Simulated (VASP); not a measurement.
# Th (Im-3m) in VASP: single point with PBE

Aim: the single point of Th with PBE.

Everything below comes from runs of VASP 6.6.1. Logs are shortened: lines on timing, memory, paths and dates and some standing lists are left out, and cuts for length are marked.

### 1 The cell of the first run

It takes space group Im-3m (No. 229, cubic). Conventional cell: a = 4.110 Å, b = 4.110 Å, c = 4.110 Å, α = 90.00°, β = 90.00°, γ = 90.00°. Th (site symmetry m-3m) has 14 Th at 3.56 to 4.11 Å within 4.7 Å.

This isn't the form of Th at room conditions, which is fcc.

### 2 Single point, PBE

Contents of INCAR:

```
ALGO = Normal
EDIFF = 1E-6
ENCUT = 500
GGA = PE
GGA_COMPAT = False
ISIF = 2
ISMEAR = 0
LASPH = True
LCHARG = False
LMAXMIX = 6
LREAL = False
LWAVE = False
NBANDS = 12
NELM = 200
PREC = Accurate
SIGMA = 0.02
```

Contents of KPOINTS:

```
k-points
0
Gamma
  9 9 9
```

Contents of POSCAR:

```
Th
1.0
   -2.0550000000      2.0550000000      2.0550000000
    2.0550000000     -2.0550000000      2.0550000000
    2.0550000000      2.0550000000     -2.0550000000
Th
1
Direct
    0.0000000000      0.0000000000      0.0000000000
```

Potentials or basis: VASP PAW PBE potentials, release 64 (Th).

On the command line:

```
> cat potpaw_PBE.64/Th/POTCAR > POTCAR
> mpirun -np 1 vasp_std > vasp.out
```

OUTCAR:

```text
EDIFF = 1E-6
   ENCUT = 500
   GGA = PE
   ISIF = 2
   ISMEAR = 0
   LASPH = True
   LREAL = False
   NELM = 200
   PREC = Accurate

 ion  position               nearest neighbor table
   1  0.000  0.000  0.000-

  LATTYP: Found a body centered cubic cell.
 ALAT       =     4.1100000000

  Lattice vectors:

 A1 = (  -2.0550000000,   2.0550000000,   2.0550000000)
 A2 = (   2.0550000000,  -2.0550000000,   2.0550000000)
 A3 = (   2.0550000000,   2.0550000000,  -2.0550000000)

Analysis of symmetry for initial positions (statically):
=====================================================================
 Subroutine PRICEL returns:
 Original cell was already a primitive cell.

 Routine SETGRP: Setting up the symmetry group for a
 body centered cubic supercell.

 Subroutine GETGRP returns: Found 48 space group operations
 (whereof 48 operations were pure point group operations)
 out of a pool of 48 trial point group operations.

The static configuration has the point symmetry O_h .

Analysis of symmetry for dynamics (positions and initial velocities):
=====================================================================
 Subroutine PRICEL returns:
 Original cell was already a primitive cell.

 Routine SETGRP: Setting up the symmetry group for a
 body centered cubic supercell.

 Subroutine GETGRP returns: Found 48 space group operations
 (whereof 48 operations were pure point group operations)
 out of a pool of 48 trial point group operations.

The dynamic configuration has the point symmetry O_h .

 Subroutine INISYM returns: Found 48 space group operations
 (whereof 48 operations are pure point group operations),
 and found     1 'primitive' translations

----------------------------------------------------------------------------------------

                                     Primitive cell

  volume of cell :      34.7133

  direct lattice vectors                    reciprocal lattice vectors
    -2.055000000  2.055000000  2.055000000     0.000000000  0.243309002  0.243309002
     2.055000000 -2.055000000  2.055000000     0.243309002  0.000000000  0.243309002
     2.055000000  2.055000000 -2.055000000     0.243309002  0.243309002  0.000000000

  length of vectors
     3.559364410  3.559364410  3.559364410     0.344090891  0.344090891  0.344090891

  position of ions in fractional coordinates (direct lattice)
     0.000000000  0.000000000  0.000000000

  ion indices of the primitive-cell ions
   primitive index   ion index
                 1           1

----------------------------------------------------------------------------------------

 KPOINTS: k-points

Automatic generation of k-mesh.
 Grid dimensions read from file:
 generate k-points for:    9    9    9

 Generating k-lattice:

  Cartesian coordinates                     Fractional coordinates (reciprocal lattice)
     0.000000000  0.027034334  0.027034334     0.111111111  0.000000000  0.000000000
     0.027034334  0.000000000  0.027034334     0.000000000  0.111111111  0.000000000
     0.027034334  0.027034334  0.000000000     0.000000000  0.000000000  0.111111111

  Length of vectors
     0.038232321  0.038232321  0.038232321

  Shift w.r.t. Gamma in fractional coordinates (k-lattice)
     0.000000000  0.000000000  0.000000000

 Subroutine IBZKPT returns following result:
 ===========================================

 Found     35 irreducible k-points:

 Following reciprocal coordinates:
            Coordinates               Weight
  0.000000  0.000000  0.000000      1.000000
  0.111111  0.000000  0.000000     12.000000
  0.222222  0.000000  0.000000     12.000000
  0.333333  0.000000  0.000000     12.000000
  0.444444  0.000000  0.000000     12.000000
  0.111111  0.111111  0.000000     24.000000
[... 16 lines left out ...]
 -0.333333  0.444444  0.111111     48.000000
 -0.444444 -0.444444  0.111111     24.000000
 [... further k-points ...]
   k-points           NKPTS =     35   k-points in BZ     NKDIM =     35   number of bands    NBANDS=     12
   number of dos      NEDOS =    301   number of ions     NIONS =      1
   total plane-waves  NPLWV =  21952
   dimension x,y,z NGX =    28 NGY =   28 NGZ =   28
   dimension x,y,z NGXF=    56 NGYF=   56 NGZF=   56
   ions per type =               1
   NGX,Y,Z   is equivalent  to a cutoff of  13.08, 13.08, 13.08 a.u.
   NGXF,Y,Z  is equivalent  to a cutoff of  26.16, 26.16, 26.16 a.u.
 SYSTEM =  unknown system
   PREC   = accura    normal or accurate (medium, high low for compatibility)
   ISTART =      0    job   : 0-new  1-cont  2-samecut
   ICHARG =      2    charge: 1-file 2-atom 10-const
   ISPIN  =      1    spin polarized calculation?
   LNONCOLLINEAR =      F non collinear calculations
   LSORBIT =      F    spin-orbit coupling
   LASPH  =      T    aspherical Exc in radial PAW
   ENCUT  =  500.0 eV  36.75 Ry    6.06 a.u.   6.49  6.49  6.49*2*pi/ulx,y,z
   NELM   =    200;   NELMIN=  2; NELMDL= -5     # of ELM steps
   EDIFF  = 0.1E-05   stopping-criterion for ELM
   LREAL  =      F    real-space projection
   EDIFFG = 0.1E-04   stopping-criterion for IOM
   NSW    =      0    number of steps for IOM
   IBRION =     -1    ionic relax: 0-MD 1-quasi-New 2-CG
   NFREE  =      0    steps in history (QN), initial steepest desc. (CG)
   ISIF   =      2    stress and relaxation
   ISYM   =      2    0-nonsym 1-usesym 2-fastsym
   POTIM  = 0.5000    time-step for ionic-motion
   TEBEG  =    0.0;   TEEND  =   0.0 temperature during run
   PSTRESS=    0.0 pullay stress
   NELECT =      12.0000    total number of electrons
   NUPDOWN=      -1.0000    fix difference up-down
   EMIN   =  10.00;   EMAX   =-10.00  energy-range for DOS
   EFERMI =   0.00;   METHOD = LEGACY
   ISMEAR =     0;   SIGMA  =   0.02  broadening in eV -4-tet -1-fermi 0-gaus
   EFERMI_NEDOS =   21; number of points for ismear=-14 and -15
   IALGO  =     38    algorithm
   IMIX   =      4    mixing-type and parameters
     AMIX     =   0.40;   BMIX     =  1.00
     AMIX_MAG =   1.60;   BMIX_MAG =  1.00
  volume/ion in A,a.u.               =      34.71       234.26
  Fermi-wavevector in a.u.,A,eV,Ry     =   1.148956  2.171212 17.961052  1.320100
  Thomas-Fermi vector in A             =   2.285628
   LORBIT       =      0    0 simple, 1 ext, 2 COOP (PROOUT), +10 PAW based schemes
   GGA     = PE    functional components
   LHFCALC =     F    Hartree Fock is set to
   AEXX    =    0.0000 exact exchange contribution
   IVDW    =     0    specifies the selected vdW correction
   LEPSILON=     F    determine dielectric tensor
   LRPA    =     F    only Hartree local field effects (RPA)
 non-spin polarized calculation
 Gauss-broadening in eV      SIGMA  =   0.02
  energy-cutoff  :      500.00
  volume of cell :       34.71
 maximum number of plane-waves:       935
 NGX is ok and might be reduce to    28
   NGX = 13   NGY = 13   NGZ = 13

 number of electron      11.9999999 magnetization

 Free energy of the ion-electron system (eV)
  ---------------------------------------------------
  ext. energy  EPLUGINS =         0.00000000
  ---------------------------------------------------
  free energy    TOTEN  =        -7.25980447 eV

  energy without entropy =       -7.25921772  energy(sigma->0) =       -7.25951110

 E-fermi :   6.9864     XC(G=0): -10.5519

 val. band max:        6.9514804914   @ k =   0.2222   0.0000   0.0000
 cond. band min:       6.9922442795   @ k =   0.1111   0.1111   0.0000
 fundamental gap:      0.0407637881
 Fermi energy:         6.9864478144

 k-point     1 :       0.0000    0.0000    0.0000
  band No.  band energies     occupation
      1     -32.7051      2.00000
      2      -9.6328      2.00000
      3      -9.6328      2.00000
      4      -9.6328      2.00000
      5       2.3591      2.00000
      6       8.1266      0.00000
      7       8.1266      0.00000
      8       8.1266      0.00000
      9       8.2399      0.00000
     10       8.2399      0.00000
     11       8.2399      0.00000
     12       9.9382      0.00000

 k-point     2 :       0.1111    0.0000    0.0000
  band No.  band energies     occupation
      1     -32.6846      2.00000
      2      -9.8971      2.00000
      3      -9.7084      2.00000
      4      -9.6361      2.00000
      5       2.8566      2.00000
      6       7.4808      0.00000
      7       7.5406      0.00000
      8       8.1042      0.00000
      9       8.3958      0.00000
     10       8.7215      0.00000
     11       8.7657      0.00000
     12       9.8164      0.00000

 k-point     3 :       0.2222    0.0000    0.0000
  band No.  band energies     occupation
      1     -32.6325      2.00000
      2     -10.5027      2.00000
      3      -9.8937      2.00000
      4      -9.6448      2.00000
      5       3.9093      2.00000
      6       6.9515      1.98659
      7       7.0473      0.00002
      8       8.0822      0.00000
      9       8.6738      0.00000
     10       8.9787      0.00000
     11       9.2043      0.00000
     12       9.7042      0.00000
[... 286 lines left out ...]
 k-point    23 :      -0.3333    0.4444    0.1111
  band No.  band energies     occupation
      1     -32.5145      2.00000
      2     -11.2039      2.00000
      3     -10.4491      2.00000
      4      -9.9510      2.00000
      5       5.2926      2.00000
      6       6.3544      2.00000
      7       7.3578      0.00000
      8       8.0975      0.00000
      9       8.6814      0.00000
     10       9.1431      0.00000
     11       9.6429      0.00000
     12       9.7933      0.00000

 k-point    24 :      -0.4444   -0.4444    0.1111
  band No.  band energies     occupation
      1     -32.4958      2.00000
      2     -11.3315      2.00000
      3     -10.5436      2.00000
      4      -9.9504      2.00000
      5       5.1626      2.00000
      6       6.6451      2.00000
      7       7.2635      0.00000
      8       7.8572      0.00000
      9       8.8700      0.00000
     10       9.3304      0.00000
     11       9.7382      0.00000
     12       9.8252      0.00000

 [... further k-points ...]

------------------------ aborting loop because EDIFF is reached ----------------------------------------

  FORCE on cell =-STRESS in cart. coord.  units (eV):
  Direction    XX          YY          ZZ          XY          YZ          ZX
  --------------------------------------------------------------------------------------
  -------------------------------------------------------------------------------------
  Total       -0.7528700     -0.7528700     -0.7528700      0.0000000     -0.0000000      0.0000000
  in kB      -34.7484237    -34.7484237    -34.7484237      0.0000000     -0.0000000      0.0000000
  external PRESSURE =     -34.7484237 kB  Pullay stress =       0.0000000 kB

 VOLUME and BASIS-vectors are now :
 -----------------------------------------------------------------------------
  energy-cutoff  :      500.00
  volume of cell :       34.71
      direct lattice vectors                 reciprocal lattice vectors
    -2.055000000  2.055000000  2.055000000     0.000000000  0.243309002  0.243309002
     2.055000000 -2.055000000  2.055000000     0.243309002  0.000000000  0.243309002
     2.055000000  2.055000000 -2.055000000     0.243309002  0.243309002  0.000000000

 POSITION                                       TOTAL-FORCE (eV/Angst)
 -----------------------------------------------------------------------------------
      0.00000      0.00000      0.00000        -0.000000     -0.000000     -0.000000
 -----------------------------------------------------------------------------------
    total drift:                                0.000000      0.000000     -0.000000

  FREE ENERGIE OF THE ION-ELECTRON SYSTEM (eV)
  ---------------------------------------------------
  free  energy   TOTEN  =        -7.2598044730 eV

  energy  without entropy=       -7.2592177177  energy(sigma->0) =       -7.25951110
```

It took 8.3 s on 1 thread of Intel Xeon 6975P-C (Granite Rapids), shared host; peak memory 0.17 GiB.

What came out:

| Item | Value |
| --- | --- |
| Free energy | -7.2598 eV |
| Pressure | -3.5 GPa |
| Band gap on the k mesh | zero (bands 6 and 7 overlap by 1.49 eV) |

Caveat: the cell stands under tension; spin-orbit coupling is left out, which moves the levels of the heavy elements.
